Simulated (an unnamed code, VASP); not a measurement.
# NaH: VASP beside the unnamed code, part 2 of 2

Wanted: the spread between two codes on one cell, functional and k mesh. The cell is taken from a series of VASP runs on this material, whose earlier steps may have relaxed, scaled or displaced it; both programs get it as it stands.

VASP 6.6.1 and the unnamed code.

So far. Step 2 (VASP: band structure, HSE06): The run ends at a pressure of -1.48 GPa.

## 3. The unnamed code: band structure, HSE06

Level of this step: the unnamed code beside VASP: Kohn-Sham DFT, plane waves, HSE06 (unnamed code).

The unnamed code runs on its default PAW (the set named soft_2) files.

The same cell, functional, mesh and smearing now go to the unnamed code, which takes its cutoff from its data sets.

input.yaml reads:

```yaml
crystal:
  lattice:
    - [0.0, 2.44, 2.44]
    - [2.44, 0.0, 2.44]
    - [2.44, 2.44, 0.0]
  atoms:
    - { symbol: Na, position: [0.0, 0.0, 0.0] }
    - { symbol: H, position: [0.5, 0.5, 0.5] }
hamiltonian:
  xc: { exchange: pbe, correlation: pbe, exx: { coeff: 0.25, omega: 0.2 } }
  pseudopotentials: { kind: paw }
kpoints:
  mp_grid: { grid: [6, 6, 6] }
  band_path:
    path:
      - [0.0, 0.0, 0.0]
      - [0.5, 0.0, 0.5]
      - [0.5, 0.21429, 0.71429]
      - [0.5, 0.25, 0.75]
      - [0.41071, 0.33929, 0.75]
      - [0.16071, 0.16071, 0.32143]
      - [0.21429, 0.21429, 0.21429]
      - [0.5, 0.5, 0.5]
      - [0.55357, 0.39286, 0.55357]
      - [0.58929, 0.25, 0.66071]
      - [0.5, 0.28571, 0.71429]
      - [0.5, 0.5, 0.5]
      - [0.375, 0.375, 0.75]
      - [0.5, 0.0, 0.5]
    npoints: 1
scf:
  occupations: { method: gaussian, width: 0.02 }
  n_extra_bands: 7
output:
  forces: true
  stress: true
  eigenvalues: true
```

Launch:

```bash
$ dft run input.yaml --threads 4 --pin off --max-ram 9216MiB --backend cpu --events-out ev --progress --plain --runs-dir out
```

Numbers of over 12 decimals in the logs are rounded to 6 here.

Output:

```text
Warning: output.stress: scf.convergence.dr2_threshold = 1e-7 eV (the SCF's general default) is looser than the 2e-10 eV advised for a printed stress (1e-10 eV for each atom of the cell: 2). What an SCF threshold leaves in a stress goes as its square root, and in the free energy as the threshold itself, and one threshold admits the most on a small cell: [figures from the program's tests cut] Set scf.convergence.dr2_threshold to 2e-10 eV or tighter. The threshold is an SCF's pass mark: one that does not reach it within its budget of iterations ends unconverged, or closes short of it on a stop that the run arms, and scf.convergence.dr2_threshold's page says what that costs each kind of run
Warning: output.stress: scf.exx.energy_threshold = 1e-6 eV is looser than the 2e-8 eV advised for a stress under a hybrid functional (1e-8 eV for each atom of the cell: 2). Every SCF of the exchange loop can meet its threshold on dr2 while the loop round them stops early: no threshold on dr2 bounds what that leaves in the stress. Set scf.exx.energy_threshold to 2e-8 eV or tighter. The threshold is the loop's pass mark: a loop that does not reach it within its budget of cycles ends unconverged, and scf.exx.energy_threshold's page has the law
scf.n_extra_bands = 7 over 5 filled bands (N_el = 10.0): the run solves 12 bands
Engine: dft, aarch64-unknown-linux-gnu
Pseudopotentials: kind: paw
Pseudopotential: Na, paw, valence charge 9, recommended cutoff 420 eV (normal), Na.paw
Pseudopotential: H, paw, valence charge 1, recommended cutoff 420 eV (normal), H.paw
Functional definition: unnamed
  parameter a_1 = 0.25
  parameter omega_1 = 0.2/angstrom
  exchange = pbe_x + (-a_1)*pbe_x_sr(omega_1) + a_1*exact_x_sr(omega_1)
  correlation = pbe_c
Crystal: 2 atoms, lattice volume = 29.054 Å³
Basis set: ecut = 420 eV, 537 PW (Γ), exchange–correlation on 48×48×48 points (8 copies of the dense FFT grid, shifted against one another)
Bands: 12, of which v1, the nominal top of the filled ones, is band 5 counted from 1 (4 counted from 0)
Symmetry: 48 space group operations
Space group: Fm-3m (ITA 225), of the structure as read, at distance tolerance 3.1e-5 Å
k-points: 16 of 216
Non-local potential: Na, projectors of the file, l = 0: 3, l = 1: 2, l = 2: 1
Non-local potential: H, projectors of the file, l = 0: 2, l = 1: 1
PAW form: soft (Blöchl's): semilocal exchange-correlation on the pseudo side does not see the compensation charge
PAW frozen core: Na, regenerated for the run's functional, and the local potential with it (the file was generated under x = pbe(κ = 0.804, μ = 0.219515), c = pbe(β = 0.066725))
PAW one-centre angular grid: Na, 110 points (default); XC on 96 Gauss nodes
PAW one-centre angular grid: H, 110 points (default); XC on 64 Gauss nodes
Initial density: superposition of atomic densities (neutral atoms: chi_scale 0, normalization atom), corrected by the library's trained network
Initial wavefunctions: pseudopotential atomic-orbital guess
Functional: x = pbe(κ = 0.804, μ = 0.219515), c = pbe(β = 0.066725), warm-up for x = pbe(κ = 0.804, μ = 0.219515) + 0.25 (exact − pbe) at short range (hse, ω = 0.2 Å⁻¹), c = pbe(β = 0.066725)
SCF iter   1: F=—  HF=-1502.678480 eV  |F-HF|=—  |Δ(HF+E_count)|=         —  Δρ=5.81e-4  dr2=8.70e-5  ethr=1.77e-3  ⟨swp⟩=2.0  Hψ=1274  notcnv=0
preconditioner: auto → none  [insulator: Δε(μ)=3.747 eV  Ē_g=14.577 eV  σ=0.020 eV  W_gap=1.00  n_scr=8 (ndim 8)  ℏωp=9.7 eV  f_vac=0.000  D(μ)=0.00/eV (n_scr^D=0)]
iter 2 solved again at ethr=6.40e-8 eV; its pass at ethr=8.70e-7 eV (dr2=6.40e-6 eV) is discarded
SCF iter   2: F=-1502.678587 eV  HF=-1502.678553 eV  |F-HF|=3.41e-5  |Δ(HF+E_count)|=   7.35e-5  Δρ=2.08e-4  dr2=6.39e-6  ethr=6.40e-8  ⟨swp⟩=2.0  Hψ=586  notcnv=0
SCF 1 stopped early in 2 iterations: F = -1502.678587 eV  dr2 = 6.39e-6
  greatest PAW one-centre occupation: 0.999 electrons in one spin orbital (limit 2), on the Na atom at site 0 (counted from 0), in its partial waves of l = 0
Initial density: handed on by an earlier stage of this run
Initial wavefunctions: those handed on with the density
Functional: x = pbe(κ = 0.804, μ = 0.219515) + 0.25 (exact − pbe) at short range (hse, ω = 0.2 Å⁻¹), c = pbe(β = 0.066725)
Exchange kernel: α = 0.2500, screened, ω = 0.2000 Å⁻¹, Wigner–Seitz truncation, v(0) = 1127.6866 eV·Å³, q-mesh 6×6×6, nearest image of the exchange supercell L = 20.70 Å, pair-density grid 15×15×15, without the augmentation charges, whose exchange is taken in its separable form by FFT convolution over the k-point mesh (sized by the pseudopotential files, 20×20×20 at the most), smooth part of the exact exchange by density-matrix convolution
Frozen-core exchange: fock
SCF iter   1: F=—  HF=-1502.901281 eV  |F-HF|=—  |Δ(HF+E_count)|=         —  Δρ=5.45e-3  dr2=4.40e-3  ethr=6.39e-7  ⟨swp⟩=5.9  Hψ=871  notcnv=0
preconditioner: auto → none  [insulator: Δε(μ)=4.767 eV  Ē_g=16.032 eV  σ=0.020 eV  W_gap=1.00  n_scr=8 (ndim 8)  ℏωp=9.7 eV  f_vac=0.000  D(μ)=0.00/eV (n_scr^D=0)]
SCF iter   2: F=—  HF=-1502.898539 eV  |F-HF|=—  |Δ(HF+E_count)|=   2.74e-3  Δρ=9.99e-4  dr2=3.05e-4  ethr=6.39e-7  ⟨swp⟩=4.0  Hψ=508  notcnv=0
SCF iter   3: F=—  HF=-1502.899766 eV  |F-HF|=—  |Δ(HF+E_count)|=   1.23e-3  Δρ=6.19e-4  dr2=8.17e-5  ethr=6.39e-7  ⟨swp⟩=3.0  Hψ=397  notcnv=0
SCF iter   4: F=—  HF=-1502.899758 eV  |F-HF|=—  |Δ(HF+E_count)|=   7.98e-6  Δρ=1.73e-4  dr2=6.37e-6  ethr=6.39e-7  ⟨swp⟩=3.0  Hψ=329  notcnv=0
SCF iter   5: F=-1502.899769 eV  HF=-1502.899769 eV  |F-HF|=4.80e-8  |Δ(HF+E_count)|=   1.12e-5  Δρ=3.89e-5  dr2=7.44e-7  ethr=5.29e-8  ⟨swp⟩=3.0  Hψ=292  notcnv=0
SCF 2 stopped early in 5 iterations: F = -1502.899769 eV  dr2 = 7.44e-7
hybrid outer 1: dexx = +1.298e-3 eV, tail = 5.68e-6 eV
Exchange kernel: α = 0.2500, screened, ω = 0.2000 Å⁻¹, Wigner–Seitz truncation, v(0) = 1127.6866 eV·Å³, q-mesh 6×6×6, nearest image of the exchange supercell L = 20.70 Å, pair-density grid 15×15×15, without the augmentation charges, whose exchange is taken in its separable form by FFT convolution over the k-point mesh (sized by the pseudopotential files, 20×20×20 at the most), smooth part of the exact exchange by density-matrix convolution
Frozen-core exchange: fock
SCF iter   1: F=—  HF=-1502.899711 eV  |F-HF|=—  |Δ(HF+E_count)|=         —  Δρ=5.56e-5  dr2=5.51e-7  ethr=2.84e-7  ⟨swp⟩=4.1  Hψ=533  notcnv=0
preconditioner: auto → none  [insulator: Δε(μ)=4.811 eV  Ē_g=16.054 eV  σ=0.020 eV  W_gap=1.00  n_scr=8 (ndim 8)  ℏωp=9.7 eV  f_vac=0.000  D(μ)=0.00/eV (n_scr^D=0)]
SCF iter   2: F=-1502.899710 eV  HF=-1502.899710 eV  |F-HF|=2.04e-9  |Δ(HF+E_count)|=   3.04e-7  Δρ=3.76e-6  dr2=8.58e-9  ethr=4.51e-9  ⟨swp⟩=3.0  Hψ=344  notcnv=0
SCF 3 converged in 2 iterations: F = -1502.899710 eV  dr2 = 8.58e-9
  Residual-converged pass: ⟨swp⟩=2.9  Hψ=329  notcnv=0  max |occ|·‖R‖ = 2.3e-6 eV (tolerance 2.4e-6 eV)  dr2=8.58e-9  dr2_onsite=1.63e-9  max |Δocc| = 0.0e0
hybrid outer 2: dexx = +3.353e-8 eV, tail = 2.15e-8 eV, Δε = 2.96e-3 eV (about 3.02e-4 eV left of the loop's levels)
NSCF: frozen V_eff on 14 k-points
hybrid SCF converged: 2 outer / 7 inner (+2 warm-up), last move |dexx| = 3.35e-8 eV, tail = 2.15e-8 eV
Stability not checked: this state was not tested for a lower state beside it, because the functional holds exact exchange (a hybrid, or Hartree-Fock), whose exchange loop this test does not read (fock_operator; see scf.lower_state_search)
Free energy (F): -1502.899710 eV
Frozen-core exchange: fock
Harris-Foulkes:  -1502.899710 eV  (|F-HF|=2.04e-9)
Internal energy: -1502.899710 eV  (E = F + TS)
E sigma→0 (E₀):  -1502.899710 eV
Fermi energy:    2.290495 eV
--- Per-component energies (eV) ---
  E_band       = -258.090046
  E_kinetic    = 134.312621
  E_local      = -1340.392859  (includes V_loc(G=0)·N_el)
  E_nonlocal   = 116.658572
  E_hartree    = 482.012435
  E_xc         = -38.827768
  E_vxc        = -49.454637  (∫ρ·V_xc dr)
  E_exx        = -44.759581  (= α·E_x^exact, valence–valence)
  E_paw        = -228.248787  (= ΣΔE_a)
  E_vpaw       = 6.282349  (= ΣTr[D̂ρ^β])
  E_aug_tail   = -0.001197  (compensation charges beyond the density's cutoff)
  E_ewald      = -583.619228
  E_core_change = -0.033918  (= ΣΔE_core)
  E_smearing   = -0.000000  (= −TS)
  E_closure    = -0.000000  (closes the sum)
  Σ components = -1502.899710   (vs F -1502.899710, Δ=0.00e0)
--- Forces (eV/Å), atoms counted from 1 ---
  atom   1  Na     0.00000000    -0.00000000    -0.00000000
  atom   2  H      0.00000000    -0.00000000    -0.00000000
  max |Σ_I F_I| component: 9.40e-30 eV/Å
--- Stress (GPa, compression-positive) ---
       -1.014249      -0.000000      -0.000000
        0.000000      -1.014249      -0.000000
       -0.000000       0.000000      -1.014249
  P = ⅓ Tr σ = -1.0142 GPa (-10.142 kbar)
--- Band table (eV; the first three rows and the last of 16) ---
  k-point 0: bands = [... 1 lower, -24.4611, -24.4611, -24.4611, -3.9274, 11.6624, 16.6535, 16.6535, 16.6535, ... 3 higher]
  k-point 1: bands = [... 1 lower, -24.4816, -24.4634, -24.4634, -3.4149, 9.9961, 13.4297, 15.5979, 15.5979, ... 3 higher]
  k-point 2: bands = [... 1 lower, -24.5221, -24.4682, -24.4682, -2.0603, 6.5612, 12.1919, 14.7729, 14.7729, ... 3 higher]
  k-point 15: bands = [... 1 lower, -24.5201, -24.4986, -24.4896, -0.1149, 6.1858, 8.1172, 9.7754, 16.0157, ... 3 higher]
```

Run time: 14 s. Hardware: 4 threads of Arm Neoverse V1, shared host; peak memory 0.56 GiB; 47 s of CPU time.

The column dr2 measures how far the density is from self-consistency, as an energy; F and HF (Harris–Foulkes) agree once it is small.

## 4. Comparison

Known differences besides the potentials themselves: exact exchange at q = 0 is treated differently, which shows on coarse meshes; VASP keeps PBE cores, the unnamed code makes them for the functional; the data sets hold 10 valence electrons in the unnamed code (default PAW (the set named soft_2) files) and 8 in VASP; the cutoff is 420 eV in the unnamed code and 400 eV in VASP; VASP takes a coarser grid for exact exchange (PRECFOCK = Fast). Total energies have different zeros and are not compared.

Compared:

```
                                        quantity  unnamed  VASP  difference
                                  pressure (GPa)   -1.01  -1.48       +0.46
pressure without the unnamed code's Pulay correction (GPa)   -1.07  -1.48       +0.41
                   gap over the path points (eV)   4.765  4.755      +0.010
```

Levels at points of the path, from each program's valence-band top (eV; 1 filled, then empty):

```
k (reciprocal lattice)                  unnamed                     VASP
     0.000 0.000 0.000  -3.86 11.73 16.72 16.72  -3.87 11.71 16.77 16.77
     0.500 0.000 0.500   -0.17 5.61 11.12 11.80   -0.18 5.61 11.14 11.80
     0.500 0.214 0.714     -0.01 6.67 7.50 9.56     -0.01 6.67 7.50 9.54
     0.500 0.250 0.750      0.00 7.06 7.06 9.50      0.00 7.06 7.06 9.48
     0.411 0.339 0.750    -0.10 6.39 7.43 11.26    -0.10 6.39 7.43 11.25
     0.161 0.161 0.321   -2.63 8.73 10.97 15.29   -2.64 8.72 10.97 15.30
     0.214 0.214 0.214   -3.02 9.10 12.98 15.37   -3.03 9.09 12.99 15.40
     0.500 0.500 0.500   -0.93 4.76 11.96 14.57   -0.94 4.75 11.96 14.61
     0.554 0.393 0.554    -0.69 5.21 9.76 13.64    -0.70 5.20 9.76 13.66
     0.589 0.250 0.661    -0.10 6.39 7.43 11.26    -0.10 6.39 7.43 11.25
```

Among the levels compared at these points, filled levels agree within 13 meV and empty ones within 46 meV. The unnamed code's pressure holds a Pulay correction of 0.05 GPa; VASP's holds none.

## 5. Summary of results

```json
{
 "difference in gap over the path points (band structure, HSE06)": "0.0099 eV"
}
```

The difference in gap over the path points is 0.0099 eV (band structure, HSE06), within the 0.08 eV picked in this series as the mark of a large difference. Such differences can come from data sets, numerical settings and the points named under the comparisons, not from the functional's error against experiment.

[Lines on the potential files, build, host, timing and source positions are cut from VASP's logs without a mark.]

[Logs are printed without paths, hosts, clocks, repeated set-up lines and the standing remarks that a program may print on its own settings, such as how far it seeks lower states.]

[Hosts, paths, dates, database ids (printed as entryN), source tags and the programs' standing remarks are cut or masked in the printed files.]
